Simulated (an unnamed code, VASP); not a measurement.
# TaCo2: VASP beside the unnamed code

One calculation is typed for both programs; each brings its own data sets. How far apart do they land? The cell is taken from a series of runs on this material, whose earlier steps may have relaxed, scaled, displaced or heated it; both programs get it as it stands.

Calculated with the unnamed code; plane waves, with VASP 6.6.1 beside it; PBE.

## (1) Set-up

It takes space group Fd-3m (No. 227, cubic). The conventional cell has a = 6.710 Å, b = 6.710 Å, c = 6.710 Å, α = 90.00°, β = 90.00°, γ = 90.00°. Nearest to Ta lie 12 Co at 2.78 Å and 4 Ta at 2.91 Å. Nearest to Co lie 6 Co at 2.37 Å and 6 Ta at 2.78 Å. Farther neighbours are not listed.

As a file:

```cif
data_structure
_symmetry_space_group_name_H-M 'P 1'
_symmetry_Int_Tables_number 1
_cell_length_a 4.7447
_cell_length_b 4.7447
_cell_length_c 4.7447
_cell_angle_alpha 60.000
_cell_angle_beta 60.000
_cell_angle_gamma 60.000
_cell_volume 75.53
loop_
_atom_site_label
_atom_site_type_symbol
_atom_site_fract_x
_atom_site_fract_y
_atom_site_fract_z
_atom_site_occupancy
Ta1 Ta 0.00000 0.00000 0.00000 1
Ta2 Ta 0.25000 0.25000 0.25000 1
Co3 Co 0.62500 0.62500 0.62500 1
Co4 Co 0.12500 0.62500 0.62500 1
Co5 Co 0.62500 0.62500 0.12500 1
Co6 Co 0.62500 0.12500 0.62500 1
```

## (2) the unnamed code: relaxation of cell and atoms, PBE

The unnamed code runs on its default PAW (the set named soft_2) files.

The relaxed volume is the usual yardstick between codes: in a stiff, nearly cubic crystal its relative difference is about their pressure difference at one cell divided by the bulk modulus.

input.yaml reads:

```yaml
crystal:
  lattice:
    - [0.0, 3.355, 3.355]
    - [3.355, 0.0, 3.355]
    - [3.355, 3.355, 0.0]
  atoms:
    - { symbol: Ta, position: [0.0, 0.0, 0.0] }
    - { symbol: Ta, position: [0.25, 0.25, 0.25] }
    - { symbol: Co, position: [0.625, 0.625, 0.625], spin: 3.0 }
    - { symbol: Co, position: [0.125, 0.625, 0.625], spin: 3.0 }
    - { symbol: Co, position: [0.625, 0.625, 0.125], spin: 3.0 }
    - { symbol: Co, position: [0.625, 0.125, 0.625], spin: 3.0 }
kpoints:
  mp_grid: { grid: [8, 8, 8] }
hamiltonian:
  xc: pbe
scf:
  occupations: { method: gaussian, width: 0.1 }
output:
  forces: true
  stress: true
  eigenvalues: true
  populations: true
magnetization:
  spin_polarized: true
relax:
  adjacent_minimum: "off"
  f_tol: 0.005
  max_steps: 60
  cell: { stress_tol: 0.03 }
```

Launch:

```
> dft run input.yaml --threads 4 --pin off --max-ram 16384MiB --backend cpu --events-out ev --progress --plain --runs-dir out
```

Numbers of over 12 decimals in the logs are rounded to 6 here.

The program printed:

```text
Engine: dft, aarch64-unknown-linux-gnu
Pseudopotentials: kind: paw
Pseudopotential: Ta, paw, valence charge 13, recommended cutoff 420 eV (normal), Ta.paw
Pseudopotential: Co, paw, valence charge 17, recommended cutoff 420 eV (normal), Co.paw
Functional definition: PBE
  parameter kappa = 0.804
  parameter beta = 0.066725
  exchange = pbe_x(kappa = kappa, mu = beta*pi^2/3)
  correlation = pbe_c(beta = beta)
Crystal: 6 atoms, lattice volume = 75.528 Å³
Basis set: ecut = 420 eV, 1459 PW (Γ), exchange–correlation on 64×64×64 points (8 copies of the dense FFT grid, shifted against one another)
Bands: 64, of which v1, the nominal top of the filled ones, is band 47 counted from 1 (46 counted from 0)
Symmetry: 48 space group operations
Space group: Fd-3m (ITA 227), of the structure as read, at distance tolerance 4.2e-5 Å
Magnetic group: BNS 227.128 (UNI 1630), of the structure as read, at distance tolerance 4.2e-5 Å
k-points: 29 of 512
Non-local potential: Ta, projectors of the file, l = 0: 3, l = 1: 2, l = 2: 2, l = 3: 1
Non-local potential: Co, projectors of the file, l = 0: 3, l = 1: 2, l = 2: 3, l = 3: 1
PAW form: soft (Blöchl's): semilocal exchange-correlation on the pseudo side does not see the compensation charge
PAW one-centre angular grid: Ta, 590 points (default); XC on 64 Gauss nodes
PAW one-centre angular grid: Co, 590 points (default); XC on 64 Gauss nodes
Initial density: superposition of atomic densities (chi_scale 0.1, normalization cell)
Starting moments: Σ|m| = 12 μB on 4 of 6 sites
Initial wavefunctions: pseudopotential atomic-orbital guess
Functional: x = pbe(κ = 0.804, μ = 0.219515), c = pbe(β = 0.066725)
SCF iter   1: F=—  HF=-40367.611463 eV  |F-HF|=—  |Δ(HF+E_count)|=         —  Δρ=9.93e-2 (↑9.93e-2 ↓4.48e-2)  dr2=8.11e0  dr2_m=1.09e0  M=9.444 μB ∫|m|=9.699 μB  β_m=0.30  ethr=3.10e-3  ⟨swp⟩=5.7  Hψ=11330  notcnv=0  defer=42
Mixer restart at iter 1: flushing history
preconditioner: auto → Kerker (q_TF=auto, 2.830 Å⁻¹)  [metal: Δε(μ)=0.011 eV  Ē_g=8.141 eV  σ=0.100 eV  W_gap=0.06  n_scr=26 (ndim 8)  ℏωp=29.0 eV  f_vac=0.000  D(μ)=12.26/eV (n_scr^D=180)]
spin=Collinear: Kerker preconditioning applied to the charge; magnetization (m = ρ↑ − ρ↓) channel mixes plain (no charge-response kernel on spin).
SCF iter   2: F=—  HF=-40364.795626 eV  |F-HF|=—  |Δ(HF+E_count)|=    2.82e0  Δρ=5.30e-2 (↑5.30e-2 ↓4.87e-2)  dr2=1.53e0  dr2_m=1.53e0  M=8.337 μB ∫|m|=8.813 μB  β_m=0.39  ethr=3.10e-3  ⟨swp⟩=2.3  Hψ=6094  notcnv=0  defer=418
SCF iter   3: F=—  HF=-40366.253121 eV  |F-HF|=—  |Δ(HF+E_count)|=    1.46e0  Δρ=6.33e-2 (↑4.41e-2 ↓6.33e-2)  dr2=1.86e0  dr2_m=1.83e0  M=7.283 μB ∫|m|=8.084 μB  β_m=0.35  ethr=1.63e-3  ⟨swp⟩=2.1  Hψ=4282  notcnv=0  defer=418
SCF iter   4: F=—  HF=-40367.958382 eV  |F-HF|=—  |Δ(HF+E_count)|=    1.71e0  Δρ=5.59e-2 (↑3.85e-2 ↓5.59e-2)  dr2=1.36e0  dr2_m=1.45e0  M=6.446 μB ∫|m|=7.456 μB  β_m=0.18  ethr=1.63e-3  ⟨swp⟩=2.1  Hψ=4482  notcnv=0  defer=420
SCF iter   5: F=—  HF=-40368.788089 eV  |F-HF|=—  |Δ(HF+E_count)|=   8.30e-1  Δρ=4.13e-2 (↑4.13e-2 ↓2.28e-2)  dr2=5.46e-1  dr2_m=6.11e-1  M=6.196 μB ∫|m|=7.156 μB  β_m=0.30  ethr=1.45e-3  ⟨swp⟩=2.1  Hψ=4865  notcnv=0  defer=399
SCF iter   6: F=—  HF=-40369.976092 eV  |F-HF|=—  |Δ(HF+E_count)|=    1.19e0  Δρ=3.27e-2 (↑3.27e-2 ↓1.06e-2)  dr2=3.40e-1  dr2_m=2.47e-1  M=4.713 μB ∫|m|=5.991 μB  β_m=0.89  ethr=5.81e-4  ⟨swp⟩=2.6  Hψ=6094  notcnv=0  defer=382
SCF iter   7: F=—  HF=-40370.407709 eV  |F-HF|=—  |Δ(HF+E_count)|=         —  Δρ=6.68e-2 (↑6.68e-2 ↓3.95e-2)  dr2=4.62e-1  dr2_m=1.88e0  M=1.057 μB ∫|m|=2.226 μB  β_m=1.00  ethr=3.62e-4  ⟨swp⟩=2.7  Hψ=6690  notcnv=0  defer=382
Mixer restart at iter 7: flushing history
SCF iter   8: F=—  HF=-40370.587782 eV  |F-HF|=—  |Δ(HF+E_count)|=   1.80e-1  Δρ=9.81e-3 (↑6.97e-3 ↓9.81e-3)  dr2=1.33e-1  dr2_m=6.66e-3  M=1.314 μB ∫|m|=1.960 μB  β_m=0.89  ethr=5.32e-5  ⟨swp⟩=3.1  Hψ=8377  notcnv=0  defer=402
[...]
SCF iter   1: F=—  HF=-40370.489171 eV  |F-HF|=—  |Δ(HF+E_count)|=         —  Δρ=9.96e-5 (↑9.07e-5 ↓9.96e-5)  dr2=1.27e-6  dr2_m=1.28e-7  M=1.282 μB ∫|m|=1.569 μB  β_m=0.65  ethr=1.96e-8  ⟨swp⟩=4.0  Hψ=23969  notcnv=0
spin=Collinear: Kerker preconditioning applied to the charge; magnetization (m = ρ↑ − ρ↓) channel mixes plain (no charge-response kernel on spin).
SCF iter   2: F=—  HF=-40370.489202 eV  |F-HF|=—  |Δ(HF+E_count)|=   3.17e-5  Δρ=3.36e-5 (↑3.23e-5 ↓3.36e-5)  dr2=7.20e-8  dr2_m=1.18e-8  M=1.282 μB ∫|m|=1.569 μB  β_m=0.58  ethr=1.35e-9  ⟨swp⟩=1.8  Hψ=5118  notcnv=0
SCF iter   3: F=—  HF=-40370.489208 eV  |F-HF|=—  |Δ(HF+E_count)|=   5.39e-6  Δρ=8.72e-6 (↑8.50e-6 ↓8.72e-6)  dr2=1.74e-8  dr2_m=1.04e-10  M=1.282 μB ∫|m|=1.569 μB  β_m=0.55  ethr=7.66e-11  ⟨swp⟩=2.0  Hψ=6117  notcnv=0
SCF iter   4: F=—  HF=-40370.489208 eV  |F-HF|=—  |Δ(HF+E_count)|=   3.13e-7  Δρ=4.09e-6 (↑3.19e-6 ↓4.09e-6)  dr2=2.12e-8  dr2_m=3.64e-10  M=1.282 μB ∫|m|=1.569 μB  β_m=0.67  ethr=1.85e-11  ⟨swp⟩=2.7  Hψ=6674  notcnv=0
SCF iter   5: F=—  HF=-40370.489208 eV  |F-HF|=—  |Δ(HF+E_count)|=   5.82e-8  Δρ=3.58e-6 (↑1.26e-6 ↓3.58e-6)  dr2=1.05e-8  dr2_m=2.41e-9  M=1.282 μB ∫|m|=1.569 μB  β_m=0.84  ethr=1.85e-11  ⟨swp⟩=2.0  Hψ=4937  notcnv=0
SCF iter   6: F=—  HF=-40370.489208 eV  |F-HF|=—  |Δ(HF+E_count)|=   1.59e-8  Δρ=2.51e-6 (↑2.51e-6 ↓1.55e-6)  dr2=3.55e-10  dr2_m=2.74e-9  M=1.282 μB ∫|m|=1.569 μB  β_m=0.92  ethr=1.11e-11  ⟨swp⟩=2.5  Hψ=5931  notcnv=0
SCF iter   7: F=—  HF=-40370.489208 eV  |F-HF|=—  |Δ(HF+E_count)|=  4.07e-10  Δρ=1.64e-6 (↑3.51e-7 ↓1.64e-6)  dr2=2.11e-9  dr2_m=5.98e-10  M=1.282 μB ∫|m|=1.569 μB  β_m=0.96  ethr=1.00e-12  ⟨swp⟩=2.0  Hψ=6124  notcnv=0
SCF iter   8: F=—  HF=-40370.489208 eV  |F-HF|=—  |Δ(HF+E_count)|=   1.43e-8  Δρ=3.19e-7 (↑1.58e-7 ↓3.19e-7)  dr2=1.51e-10  dr2_m=6.00e-12  M=1.282 μB ∫|m|=1.569 μB  β_m=0.90  ethr=1.00e-12  ⟨swp⟩=2.6  Hψ=6903  notcnv=0
SCF iter   9: F=—  HF=-40370.489208 eV  |F-HF|=—  |Δ(HF+E_count)|=  4.37e-11  Δρ=7.61e-8 (↑7.61e-8 ↓2.07e-8)  dr2=4.28e-12  dr2_m=6.79e-13  M=1.282 μB ∫|m|=1.569 μB  β_m=0.95  ethr=1.00e-12  ⟨swp⟩=1.1  Hψ=3742  notcnv=0
SCF iter  10: F=-40370.489208 eV  HF=-40370.489208 eV  |F-HF|=1.46e-11  |Δ(HF+E_count)|=    0.00e0  Δρ=8.98e-9 (↑8.80e-9 ↓8.98e-9)  dr2=3.45e-13  dr2_m=5.40e-15  M=1.282 μB ∫|m|=1.569 μB  ethr=1.00e-12  ⟨swp⟩=4.0  Hψ=13523  notcnv=0
SCF 4 converged in 10 iterations: F = -40370.489208 eV  dr2 = 3.45e-13
relax step   4: F+E_penalty+E_count = -40370.48920814 eV  Δ(F+E_penalty+E_count) = -3.395e-4 eV  max|allowed force component| = 2.756e-17 eV/Å  Δτ_max = 0.0000 Å  P = +0.009 GPa  Ω = 76.038 Å³  stress off target by 8.97e-3 GPa  SCF on the basis re-selected at this cell (its energy is not comparable with the rows above)  (10 SCF iters)
basis re-selected at this cell: Δ(F+E_penalty+E_count) = -3.395e-4 eV, ΔP = +0.010 GPa vs the last step (what re-selecting the basis moved, of the pressure what is left beyond the Pulay correction that the steps carried, after the strain that the cell walked since its last selection, with what the two solves' SCF thresholds leave and, on support functions, any second-order correction that the steps lacked; it is no m [...]
SCF converged after 10 iterations
Magnetization: 1.2816 μB (47.6408 up, 46.3592 down)
Absolute magnetization: 1.5689 μB (∫|ρ↑−ρ↓|, with the PAW one-centre terms)
Spin contamination: 0.0402 ħ² per cell (⟨S²⟩ above its minimum at these occupations)
Per-site moments (μB) at R_I (Å): [(-0.042966, 1.150078), (-0.042966, 1.150078), (0.352919, 0.980790), (0.352919, 0.980790), (0.352919, 0.980790), (0.352919, 0.980790)]
Free energy (F): -40370.489208 eV
Harris-Foulkes:  -40370.489208 eV  (|F-HF|=1.46e-11)
Internal energy: -40370.446785 eV  (E = F + TS)
E sigma→0 (E₀):  -40370.467996 eV
Entropy (-TS):   -0.042423 eV (-7.071 meV/atom)
Fermi energy:    19.889099 eV
--- Per-component energies (eV) ---
  E_band       = -1090.521999
  E_kinetic    = 2555.689057
  E_local      = -13708.541895  (includes V_loc(G=0)·N_el)
  E_nonlocal   = 1831.805554
  E_hartree    = 5818.175433
  E_xc         = -1077.667312
  E_vxc        = -1235.247547  (∫ρ·V_xc dr)
  E_paw        = -22846.853943  (= ΣΔE_a)
  E_vpaw       = -2170.578658  (= ΣTr[D̂ρ^β])
  E_aug_tail   = 0.000550  (compensation charges beyond the density's cutoff)
  E_ewald      = -12943.054230
  E_smearing   = -0.042423  (= −TS)
  E_closure    = 0.000000  (closes the sum)
  Σ components = -40370.489208   (vs F -40370.489208, Δ=0.00e0)
--- Forces (eV/Å), atoms counted from 1 ---
  atom   1  Ta    -0.00000000     0.00000000     0.00000000
  atom   2  Ta     0.00000000    -0.00000000    -0.00000000
  atom   3  Co     0.00000000    -0.00000000    -0.00000000
  atom   4  Co     0.00000000    -0.00000000    -0.00000000
  atom   5  Co     0.00000000    -0.00000000     0.00000000
  atom   6  Co     0.00000000     0.00000000    -0.00000000
  max |Σ_I F_I| component: 1.16e-18 eV/Å
--- Stress (GPa, compression-positive) ---
        0.008975       0.000000       0.000000
        0.000000       0.008975       0.000000
        0.000000       0.000000       0.008975
  P = ⅓ Tr σ = 0.0090 GPa (0.090 kbar)
--- Band table (eV; the first three rows and the last of 58) ---
  k-point 0 ↑: bands = [... 43 lower, 18.9545, 19.0387, 19.0387, 19.0387, 20.4173, 20.4173, 20.4173, 20.7704, ... 13 higher]
  k-point 1 ↑: bands = [... 43 lower, 18.9990, 19.0297, 19.2031, 19.2031, 19.8379, 20.4172, 20.4245, 20.4245, ... 13 higher]
  k-point 2 ↑: bands = [... 43 lower, 19.0537, 19.0537, 19.3757, 19.5362, 19.5362, 20.2078, 20.2078, 20.4172, ... 13 higher]
  k-point 28 ↓: bands = [... 43 lower, 18.9908, 19.7648, 19.7648, 20.0847, 20.0847, 20.7264, 20.7264, 21.0699, ... 13 higher]
--- Relaxed structure (3 steps of the walk, 3 accepted, 1 SCFs on fresh bases) ---
  F+E_penalty+E_count = -40370.48920814 eV   max|allowed force component| = 2.756e-17 eV/Å   (the final SCF, on the basis selected at the relaxed cell)
  cell:  # Å, volume = 76.0380 Å³
    - [0, 3.362536, 3.362536]
    - [3.362536, 0, 3.362536]
    - [3.362536, 3.362536, 0]
  atoms:
    - { symbol: Ta, position: [0, 0, 0] }
    - { symbol: Ta, position: [0.250000, 0.250000, 0.250000] }
    - { symbol: Co, position: [0.625000, 0.625000, 0.625000] }
    - { symbol: Co, position: [0.125, 0.625000, 0.625000] }
    - { symbol: Co, position: [0.625000, 0.625000, 0.125] }
    - { symbol: Co, position: [0.625000, 0.125, 0.625000] }
--- Löwdin populations: 6 sites ---
  site symbol       q [e]    m [muB]
     0     Ta     12.9967    -0.0468
     1     Ta     12.9967    -0.0468
     2     Co     16.7363     0.3480
     3     Co     16.7363     0.3480
     4     Co     16.7363     0.3480
     5     Co     16.7363     0.3480
  spilling = 0.011292 (of n_electrons = 94.000000)
```

It took 24 s on 4 threads of Arm Neoverse V2, shared host; peak memory 0.6 GiB.

Reading the cycles: dr2 is the Hartree energy of the density residual (eV), the measure of convergence; HF is the Harris–Foulkes estimate of the energy, which meets the free energy F at convergence.

(Continued in part 2 of 2.)

[Lines on the potential files, build, host, timing and source positions are cut from VASP's logs without a mark.]

[Logs are printed without paths, hosts, clocks, repeated set-up lines and the standing remarks that a program may print on its own settings, such as how far it seeks lower states.]

[Hosts, paths, dates, database ids (printed as entryN), source tags and the programs' standing remarks are cut or masked in the printed files.]

[VASP runs that did not converge can be left out without a line of their own.]
